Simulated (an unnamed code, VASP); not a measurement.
# Cross-check of Os (Osmium) between VASP and the unnamed code, part 2 of 2

Aim: how closely do two programs agree when they are given the same cell, functional and k mesh? Of the first pair: The structure shown is the end of the unnamed-code relaxation below.

VASP 6.6.1 and the unnamed code.

So far. Step 3 (VASP: single point, PBEsol): The run ends at a pressure of 5.16 GPa.

## Step 5: unnamed code: zone-centre phonons, PBEsol

Level of this step: the unnamed code beside VASP: Kohn-Sham DFT, plane waves, PBEsol (unnamed code).

Second derivatives magnify differences that forces hide, and they need a tight electronic threshold. The cell compared in this pair holds 25.00 Å³, against 27.51 Å³ for the pair before.

The cell is taken from a series of runs on this material, whose earlier steps may have relaxed, scaled, displaced or heated it; both programs get it as it stands.

Input file input.yaml:

```yaml
crystal:
  lattice:
    - [2.629843427, 0.0, 0.0]
    - [-1.3149217135, 2.2775112157, 0.0]
    - [0.0, 0.0, 4.1747340125]
  atoms:
    - { symbol: Os, position: [0.3333333333, 0.6666666667, 0.25] }
    - { symbol: Os, position: [0.6666666667, 0.3333333333, 0.75] }
kpoints:
  mp_grid: { grid: [18, 18, 12] }
hamiltonian:
  xc: pbesol
  pseudopotentials: { kind: paw, paw: { folder: soft_1 }, xc_functional: pbe }
scf:
  occupations: { method: methfessel_paxton, width: 0.2 }
output:
  eigenvalues: true
phonons:
  method: dfpt
```

Started as:

```sh
$ dft run input.yaml --threads 4 --pin off --max-ram 10240MiB --backend cpu --events-out ev --progress --plain --runs-dir out
```

Numbers of over 12 decimals in the logs are rounded to 6 here.

Log:

```text
zone centre: on kpoints.mp_grid the ground state, and the responses unless they are solved on pairs of k-points, stand on 637 of the mesh's 3888 k-points, reduced under 4 symmetry operations, with k and −k counted as one. Each operation leaves every solved displacement unchanged or reverses it
[...]
Crystal: 2 atoms, lattice volume = 25.005 Å³
[...]
k mesh reduced under 4 symmetry operations, with k and −k counted as one. Each operation leaves every solved displacement unchanged or reverses it
  ASR residual: 6.700e-5 → 0.000e0 eV/Å²; symmetrization residual: 1.144e-12 eV/Å²
  ASR residual per site (eV/Å²): 6.70e-5 6.70e-5
  Γ frequencies (cm⁻¹): 0.00 0.00 0.00 191.81 191.81 288.81
  non-analytic LO–TO correction: not included (Born effective charges unavailable; polar crystals: no LO–TO splitting at Γ)
[key lines of the parts left out:]
SCF converged after 8 iterations
Free energy (F): -22504.198359 eV
Fermi energy:    29.510107 eV
```

Run time: 8.2 s. Hardware: 4 threads of AMD EPYC 9B45 (Zen 5), shared host; peak memory 1.3 GiB.

## Step 6: VASP: zone-centre phonons, PBEsol

The same cell, functional, mesh and smearing now go to VASP, with its own data sets.

Input file INCAR:

```
SYSTEM = Os
PREC = Accurate
ENCUT = 600
EDIFF = 1E-08
NELM = 120
ISMEAR = 1
SIGMA = 0.2
LREAL = .FALSE.
ALGO = Normal
GGA = PS
NBANDS = 14
LASPH = .TRUE.
LORBIT = 11
LWAVE = .FALSE.
LCHARG = .FALSE.
ISIF = 2
IBRION = 8
GGA_COMPAT = .FALSE.
KPAR = 2
```

Input file POSCAR:

```
Os
1.0
    2.6298434270      0.0000000000      0.0000000000
   -1.3149217135      2.2775112157      0.0000000000
    0.0000000000      0.0000000000      4.1747340125
Os
2
Direct
    0.3333333334      0.6666666668      0.2500000000
    0.6666666668      0.3333333334      0.7500000000
```

Input file KPOINTS:

```
Automatic mesh
0
Gamma
18 18 12
0 0 0
```

PAW data sets: Os (PBE family, release 64).

Started as:

```sh
$ mpirun -np 2 vasp_std
```

Log:

```text
[banner, memory and clock lines left out]
running    2 mpi-ranks, on    1 nodes
[...]
[... a notice as in an earlier step ...]

 LDA part: xc-table for (Slater+PW92), standard interpolation
 POSCAR, INCAR and KPOINTS ok, starting setup
[...]
entering main loop
       N       E                     dE             d eps       ncg     rms          rms(c)
DAV:   1     0.125839615837E+03    0.12584E+03   -0.82962E+03  7252   0.126E+03
DAV:   2    -0.191995430627E+02   -0.14504E+03   -0.12751E+03  7378   0.383E+02
DAV:   3    -0.253253732561E+02   -0.61258E+01   -0.58720E+01  9640   0.714E+01
DAV:   4    -0.253813442599E+02   -0.55971E-01   -0.55868E-01  7876   0.685E+00
[...]
DAV:  14    -0.240015250658E+02    0.23652E-07   -0.22059E-10  4400   0.188E-04    0.220E-04
DAV:  15    -0.240015250878E+02   -0.22010E-07   -0.93767E-11  4154   0.135E-04    0.220E-05
DAV:  16    -0.240015250885E+02   -0.66427E-09   -0.52057E-12  4004   0.220E-05
   1 F= -.24001525E+02 E0= -.24001673E+02  d E =0.445055E-03
[...]
RMM:  11    -0.185521655909E+00    0.27138E-07   -0.29171E-09 53581   0.116E-05    0.154E-06
RMM:  12    -0.185521671223E+00   -0.15314E-07   -0.30235E-09 44695   0.705E-06    0.309E-07
RMM:  13    -0.185521671684E+00   -0.46078E-09   -0.86639E-10 21120   0.586E-06    0.172E-07
 first order change of Fermi-energy  -0.14889E-04
 force on displaced ion       1 direction 1 : -12.922   0.001   0.000
 Linear response progress:
  Degree of freedom:   2/  2
       N       E                     dE             d eps       ncg     rms          rms(c)
RMM:   1    -0.250909122896E+00   -0.25091E+00   -0.13412E-01 20014   0.284E+00
RMM:   2    -0.241799810267E+00    0.91093E-02   -0.81563E-03 13828   0.847E-01    0.190E-01
RMM:   3    -0.241101617430E+00    0.69819E-03   -0.12707E-03 17761   0.190E-01    0.107E-01
RMM:   4    -0.241146258665E+00   -0.44641E-04   -0.28321E-04 18007   0.142E-01    0.152E-02
[...]
RMM:  10    -0.241248518612E+00    0.15884E-06    0.72698E-07 17520   0.219E-04    0.442E-06
RMM:  11    -0.241248615908E+00   -0.97296E-07   -0.19146E-08 18785   0.453E-05    0.237E-06
RMM:  12    -0.241248612353E+00    0.35547E-08   -0.22945E-08 17931   0.140E-05    0.602E-07
 first order change of Fermi-energy   0.90708E-04
 force on displaced ion       1 direction 3 :   0.000  -0.000 -29.563
 Linear response finished
```

OUTCAR, selected parts (step 6):

```text
  Total        9.5463573      9.5463573      9.5327672      0.0000000     -0.0000000      0.0000000
  in kB      611.6867048    611.6867047    610.8159140      0.0000000     -0.0000000      0.0000000
  external PRESSURE =     611.3964412 kB  Pullay stress =       0.0000000 kB

 POSITION                                       TOTAL-FORCE (eV/Angst)
 -----------------------------------------------------------------------------------
      0.00000      1.51834      1.04368         0.000000      0.000000      0.000000
      1.31492      0.75917      3.13105        -0.000000     -0.000000      0.000000
 -----------------------------------------------------------------------------------
    total drift:                               -0.000000     -0.000000      0.000000

[... 1 part as in an earlier step ...]

[... 1 further part left out ...]
```

## Step 7: Differences

What differs besides the data sets and the points named for the pairs above, as far as they apply: the data sets hold 32 valence electrons in the unnamed code (on its PAW soft_1 files) and 16 in VASP. Total energies have different zeros and are not compared.

Compared:

```
                  quantity  unnamed  VASP  difference
optical mode 1 to 2 (cm⁻¹)   191.8  192.2     -0.22 %
     optical mode 3 (cm⁻¹)   288.8  290.7     -0.67 %
```

Modes are paired by rising frequency, not by their patterns, so a pair may set unlike modes beside each other; they are those without the splitting of longitudinal modes.

## Step 8: Results

* difference in pressure (single point, PBEsol): -0.71 GPa
* r.m.s. difference of the optical zone-centre modes, each program's sorted by frequency (zone-centre phonons, PBEsol): 1.2 cm⁻¹
* difference in optical mode 3 (zone-centre phonons, PBEsol): -0.7 %

The difference in pressure is -0.71 GPa (single point, PBEsol), within the 1 GPa picked in this series as the mark of a large difference. The data sets hold unlike numbers of valence electrons (32 in the unnamed code and 16 in VASP), so part of the differences may come from the potentials. Among the rows given in per cent, the largest difference of the zone-centre phonons, PBEsol pair is in optical mode 3, -0.7 %. Such differences can come from data sets, numerical settings and the points named under the comparisons, not from the functional's error against experiment.

[Lines on the potential files, build, host, timing and source positions are cut from VASP's logs without a mark.]

[Logs are printed without paths, hosts, clocks, repeated set-up lines and the standing remarks that a program may print on its own settings, such as how far it seeks lower states.]

[Hosts, paths, dates, database ids (printed as entryN), source tags and the programs' standing remarks are cut or masked in the printed files.]

[VASP runs that did not converge can be left out without a line of their own.]
